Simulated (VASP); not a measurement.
# Y8H8C3 (a cell with a defect) in VASP: single point with LDA

Aim: the single point of Y8H8C3 (a cell with a defect) with LDA.

All numbers are computed with VASP 6.6.1; they aren't measurements. Logs are shortened: lines on timing, memory, paths and dates and some standing lists are left out, and cuts for length are marked.

## Step 1: The cell of the first run

The cell holds a defect, 19 atoms: a = 7.385 Å, b = 7.385 Å, c = 6.058 Å, α = 90.00°, β = 90.00°, γ = 120.00°.

## Step 2: Single point, LDA

INCAR

```
ALGO     = Normal         # electronic algorithm
EDIFF    = 1E-7           # SCF threshold, eV
ENCUT    = 520            # plane-wave cutoff, eV
ISIF     = 2              # what is computed and relaxed
ISMEAR   = 1              # smearing method
LASPH    = T              # aspherical terms in the spheres
LCHARG   = F              # write CHGCAR
LREAL    = Auto         
LWAVE    = F              # write WAVECAR
NBANDS   = 69             # bands
NELM     = 60             # most SCF steps
PREC     = Accurate       # precision mode
SIGMA    = 0.15           # smearing width, eV
```

KPOINTS

```
k-points
0
Gamma
  2 2 2
```

POSCAR

```
Y8H8C3
1.0
    7.3850851100     -0.0000012400      0.0000000000
   -3.6925436400      6.3956706900      0.0000000000
    0.0000000000      0.0000000000      6.0579089400
H Y C
8 8 3
Direct
    0.1621994639      0.3384059790      0.6189434402
    0.3388166115      0.1617888835      0.3799872238
    0.1674047912      0.8135613073      0.5994801236
    0.3336253652      0.6866117139      0.3994586290
    0.6870477655      0.3332009972      0.5994791331
    0.8139957076      0.1669793617      0.3994538419
    0.6769811356      0.8236214925      0.6522022763
    0.8240447979      0.6765571949      0.3467435745
    0.1331857428      0.3674285746      0.2746388261
    0.3678629962      0.1327495578      0.7242804478
    0.1725804828      0.8638453232      0.1981137405
    0.3284419344      0.6363273853      0.8008474621
    0.6367547774      0.3280232662      0.1981091185
    0.8642734534      0.1721610016      0.8008420146
    0.6478353949      0.8527654202      0.2827175213
    0.8531928503      0.6474113910      0.7162248629
   -0.0131020524      0.5137042138     -0.0038351517
    0.5141251952     -0.0135231107      0.0027875955
    0.2505193972      0.2500926624     -0.0005495296
```

Potentials or basis: VASP PAW LDA potentials, release 64 (H, Y_sv, C).

The run is started by

```
> cat potpaw_LDA.64/H/POTCAR potpaw_LDA.64/Y_sv/POTCAR potpaw_LDA.64/C/POTCAR > POTCAR
> mpirun -np 1 vasp_std > vasp.out
```

OUTCAR:

```text
EDIFF = 1E-7
   ENCUT = 520
   ISIF = 2
   ISMEAR = 1
   LASPH = T
   LREAL = Auto
   NELM = 60
   PREC = Accurate

 ion  position               nearest neighbor table
   1  0.162  0.338  0.619-   9 2.12  12 2.20  14 2.20
   2  0.339  0.162  0.380-  10 2.12  13 2.20  11 2.20
   3  0.167  0.814  0.599-  16 2.13  10 2.20  11 2.46  12 2.48
   4  0.334  0.687  0.399-  15 2.13   9 2.20  12 2.46  11 2.48
   5  0.687  0.333  0.599-  16 2.13  10 2.20  13 2.46  14 2.48
   6  0.814  0.167  0.399-  15 2.13   9 2.20  14 2.46  13 2.48
   7  0.677  0.824  0.652-  15 2.27  16 2.29  14 2.41  12 2.41
   8  0.824  0.677  0.347-  16 2.27  15 2.29  11 2.41  13 2.41
   9  0.133  0.367  0.275-   1 2.12   4 2.20   6 2.20  19 2.24  17 2.52  12 3.38  14 3.38  11 3.56
                            13 3.56  12 3.65  14 3.65  15 3.70  15 3.70  13 3.90  11 3.90  10 4.05
  10  0.368  0.133  0.724-   2 2.12   5 2.20   3 2.20  19 2.24  18 2.52  13 3.38  11 3.38  14 3.56
                            12 3.56  13 3.65  11 3.65  16 3.70  16 3.70  12 3.90  14 3.90   9 4.05
  11  0.173  0.864  0.198-   2 2.20   8 2.41   3 2.46   4 2.48  18 2.51  17 2.55  19 2.88  10 3.38
                            13 3.43  12 3.45   9 3.56  16 3.59  15 3.59  10 3.65  16 3.77  15 3.87
  12  0.328  0.636  0.801-   1 2.20   7 2.41   4 2.46   3 2.48  17 2.51  18 2.55  19 2.88   9 3.38
                            14 3.43  11 3.45  10 3.56  15 3.59  16 3.59   9 3.65  15 3.77  16 3.87
  13  0.637  0.328  0.198-   2 2.20   8 2.41   5 2.46   6 2.48  18 2.51  17 2.55  19 2.88  10 3.38
                            11 3.43  14 3.45   9 3.56  16 3.59  15 3.59  10 3.65  16 3.77  15 3.87
  14  0.864  0.172  0.801-   1 2.20   7 2.41   6 2.46   5 2.48  17 2.51  18 2.55  19 2.88   9 3.38
                            12 3.43  13 3.45  10 3.56  15 3.59  16 3.59   9 3.65  15 3.77  16 3.87
  15  0.648  0.853  0.283-   4 2.13   6 2.13   7 2.27   8 2.29  18 2.41  12 3.59  14 3.59  11 3.59
                            13 3.59   9 3.70   9 3.70  16 3.71  14 3.77  12 3.77  13 3.87  11 3.87
  16  0.853  0.647  0.716-   5 2.13   3 2.13   8 2.27   7 2.29  17 2.41  13 3.59  11 3.59  14 3.59
                            12 3.59  10 3.70  10 3.70  15 3.71  11 3.77  13 3.77  14 3.87  12 3.87
  17  0.987  0.514  0.996-  16 2.41  12 2.51  14 2.51   9 2.52  13 2.55  11 2.55
  18  0.514  0.986  0.003-  15 2.41  13 2.51  11 2.51  10 2.52  12 2.55  14 2.55
  19  0.251  0.250  0.999-  10 2.24   9 2.24  12 2.88  14 2.88  13 2.88  11 2.88

  LATTYP: Found a hexagonal cell.
 ALAT       =     7.3850851100
 C/A-ratio  =     0.8202896581

  Lattice vectors:

 A1 = (   7.3850851100,  -0.0000012400,   0.0000000000)
 A2 = (  -3.6925436400,   6.3956706900,   0.0000000000)
 A3 = (   0.0000000000,   0.0000000000,   6.0579089400)

Analysis of symmetry for initial positions (statically):
=====================================================================
 Subroutine PRICEL returns:
 Original cell was already a primitive cell.

 Routine SETGRP: Setting up the symmetry group for a
[... 152 lines left out ...]
   ISMEAR =     1;   SIGMA  =   0.15  broadening in eV -4-tet -1-fermi 0-gaus
   EFERMI_NEDOS =   21; number of points for ismear=-14 and -15
   IALGO  =     38    algorithm
   IMIX   =      4    mixing-type and parameters
     AMIX     =   0.40;   BMIX     =  1.00
     AMIX_MAG =   1.60;   BMIX_MAG =  1.00
  volume/ion in A,a.u.               =      15.06       101.63
  Fermi-wavevector in a.u.,A,eV,Ry     =   1.183118  2.235768 19.044996  1.399768
  Thomas-Fermi vector in A             =   2.319359
   LORBIT       =      0    0 simple, 1 ext, 2 COOP (PROOUT), +10 PAW based schemes
   GGA     = CA    functional components
   LHFCALC =     F    Hartree Fock is set to
   AEXX    =    0.0000 exact exchange contribution
   IVDW    =     0    specifies the selected vdW correction
   LEPSILON=     F    determine dielectric tensor
   LRPA    =     F    only Hartree local field effects (RPA)
 non-spin polarized calculation
 Methfessel and Paxton  Order N= 1 SIGMA  =   0.15
  energy-cutoff  :      520.00
  volume of cell :      286.13
 maximum number of plane-waves:      7738
 NGX is ok and might be reduce to    56
   NGX = 27   NGY = 27   NGZ = 23

 number of electron     107.9999998 magnetization

 Free energy of the ion-electron system (eV)
  ---------------------------------------------------
  ext. energy  EPLUGINS =         0.00000000
  ---------------------------------------------------
  free energy    TOTEN  =      -121.86938141 eV

  energy without entropy =     -121.84296570  energy(sigma->0) =     -121.86057617

 E-fermi :   3.0541     XC(G=0): -10.1595

 val. band max:        3.0461911362   @ k =   0.0000   0.0000   0.5000
 cond. band min:       3.0592194507   @ k =  -0.0000   0.5000   0.0000
 fundamental gap:      0.0130283145
 Fermi energy:         3.0540678072

 k-point     1 :       0.0000    0.0000    0.0000
  band No.  band energies     occupation
      1     -39.0377      2.00000
      2     -39.0244      2.00000
      3     -38.8834      2.00000
      4     -38.8654      2.00000
      5     -38.8610      2.00000
      6     -38.8416      2.00000
[... 541 lines left out ...]
     65       5.9724     -0.00000
     66       5.9818     -0.00000
 [bands above 66 left out]

------------------------ aborting loop because EDIFF is reached ----------------------------------------

  FORCE on cell =-STRESS in cart. coord.  units (eV):
  Direction    XX          YY          ZZ          XY          YZ          ZX
  --------------------------------------------------------------------------------------
  -------------------------------------------------------------------------------------
  Total      -13.5607711    -11.8840860     -2.9967294      1.4539168      3.2864982     -5.6944325
  in kB      -75.9330197    -66.5444853    -16.7800718      8.1411516     18.4026212    -31.8857569
  external PRESSURE =     -53.0858589 kB  Pullay stress =       0.0000000 kB

 VOLUME and BASIS-vectors are now :
 -----------------------------------------------------------------------------
  energy-cutoff  :      520.00
  volume of cell :      286.13
      direct lattice vectors                 reciprocal lattice vectors
     7.385085110 -0.000001240  0.000000000     0.135408067  0.078177914  0.000000000
    -3.692543640  6.395670690  0.000000000     0.000000026  0.156355783  0.000000000
     0.000000000  0.000000000  6.057908940     0.000000000  0.000000000  0.165073462

 POSITION                                       TOTAL-FORCE (eV/Angst)
 -----------------------------------------------------------------------------------
     -0.05172      2.16433      3.74950         0.008772     -0.005261      0.000768
      1.90478      1.03475      2.30193        -0.009472      0.005302     -0.000918
     -1.76781      5.20327      3.63160        -0.001226      0.000784      0.002533
     -0.07149      4.39134      2.41988         0.000679     -0.000793     -0.002516
      3.84355      2.13104      3.63159        -0.001439      0.000399      0.002489
      5.39485      1.06794      2.41985         0.000927     -0.000438     -0.002500
[... 11 lines left out ...]
      0.15425      6.30918      0.01689        -0.022627      0.014042     -0.014394
      0.92663      1.59951      6.05458         0.001774      0.000490      0.002345
 -----------------------------------------------------------------------------------
    total drift:                                0.004614      0.000597     -0.000266

  FREE ENERGIE OF THE ION-ELECTRON SYSTEM (eV)
  ---------------------------------------------------
  free  energy   TOTEN  =      -121.8693814063 eV

  energy  without entropy=     -121.8429656958  energy(sigma->0) =     -121.86057617
```

OSZICAR:

```text
N       E                     dE             d eps       ncg     rms          rms(c)
DAV:   1     0.637001002732E+03    0.63700E+03   -0.52543E+04  1104   0.151E+03
DAV:   2    -0.699231555609E+02   -0.70692E+03   -0.67698E+03  1288   0.383E+02
DAV:   3    -0.134957533206E+03   -0.65034E+02   -0.64292E+02  1528   0.815E+01
DAV:   4    -0.142249059908E+03   -0.72915E+01   -0.72727E+01  1768   0.228E+01
DAV:   5    -0.142618324082E+03   -0.36926E+00   -0.36914E+00  1496   0.536E+00    0.856E+01
DAV:   6    -0.123614697007E+03    0.19004E+02   -0.11961E+02  1351   0.253E+01    0.666E+01
DAV:   7    -0.122854416702E+03    0.76028E+00   -0.31782E+01  1411   0.119E+01    0.419E+01
DAV:   8    -0.122319941908E+03    0.53447E+00   -0.11859E+01  1456   0.911E+00    0.686E+00
DAV:   9    -0.121928486694E+03    0.39146E+00   -0.36908E+00  1528   0.425E+00    0.342E+00
DAV:  10    -0.121872497888E+03    0.55989E-01   -0.37048E-01  1304   0.184E+00    0.147E+00
DAV:  11    -0.121871249817E+03    0.12481E-02   -0.92150E-02  1472   0.892E-01    0.620E-01
DAV:  12    -0.121869593231E+03    0.16566E-02   -0.15894E-02  1432   0.291E-01    0.203E-01
DAV:  13    -0.121869386942E+03    0.20629E-03   -0.15878E-03  1368   0.122E-01    0.921E-02
DAV:  14    -0.121869380263E+03    0.66783E-05   -0.22066E-04  1560   0.432E-02    0.310E-02
DAV:  15    -0.121869380894E+03   -0.63095E-06   -0.14728E-05  1592   0.137E-02    0.144E-02
DAV:  16    -0.121869381482E+03   -0.58743E-06   -0.43533E-06  1536   0.595E-03    0.747E-03
DAV:  17    -0.121869381406E+03    0.75423E-07   -0.77524E-07  1144   0.275E-03
   1 F= -.12186938E+03 E0= -.12186058E+03  d E =-.264157E-01
```

Wall time 6.9 min (1 thread of Oxide Virtual Turin-like, shared host); peak memory 0.32 GiB.

What came out:

| Item | Value |
| --- | --- |
| Free energy | -121.8694 eV |
| Pressure | -5.3 GPa |
| Largest force | 0.031 eV/Å |
| Band gap on the k mesh | zero (bands 54 and 55 overlap by 0.01 eV) |

Forces on the atoms (eV/Å):
```
H    0.009 -0.005  0.001
H   -0.009  0.005 -0.001
H   -0.001  0.001  0.003
H    0.001 -0.001 -0.003
H   -0.001  0.000  0.002
H    0.001  0.000 -0.003
H   -0.006  0.003  0.006
H    0.006 -0.003 -0.006
Y   -0.023  0.013  0.012
Y    0.022 -0.013 -0.011
Y    0.000 -0.017  0.005
Y    0.000  0.017 -0.006
Y    0.014  0.008  0.006
Y   -0.015 -0.009 -0.006
Y    0.001  0.000 -0.004
Y   -0.001  0.001  0.005
C    0.026 -0.013  0.011
C   -0.023  0.014 -0.014
C    0.002  0.000  0.002
```

Caveat: the k points lie up to 0.52 Å⁻¹ apart.
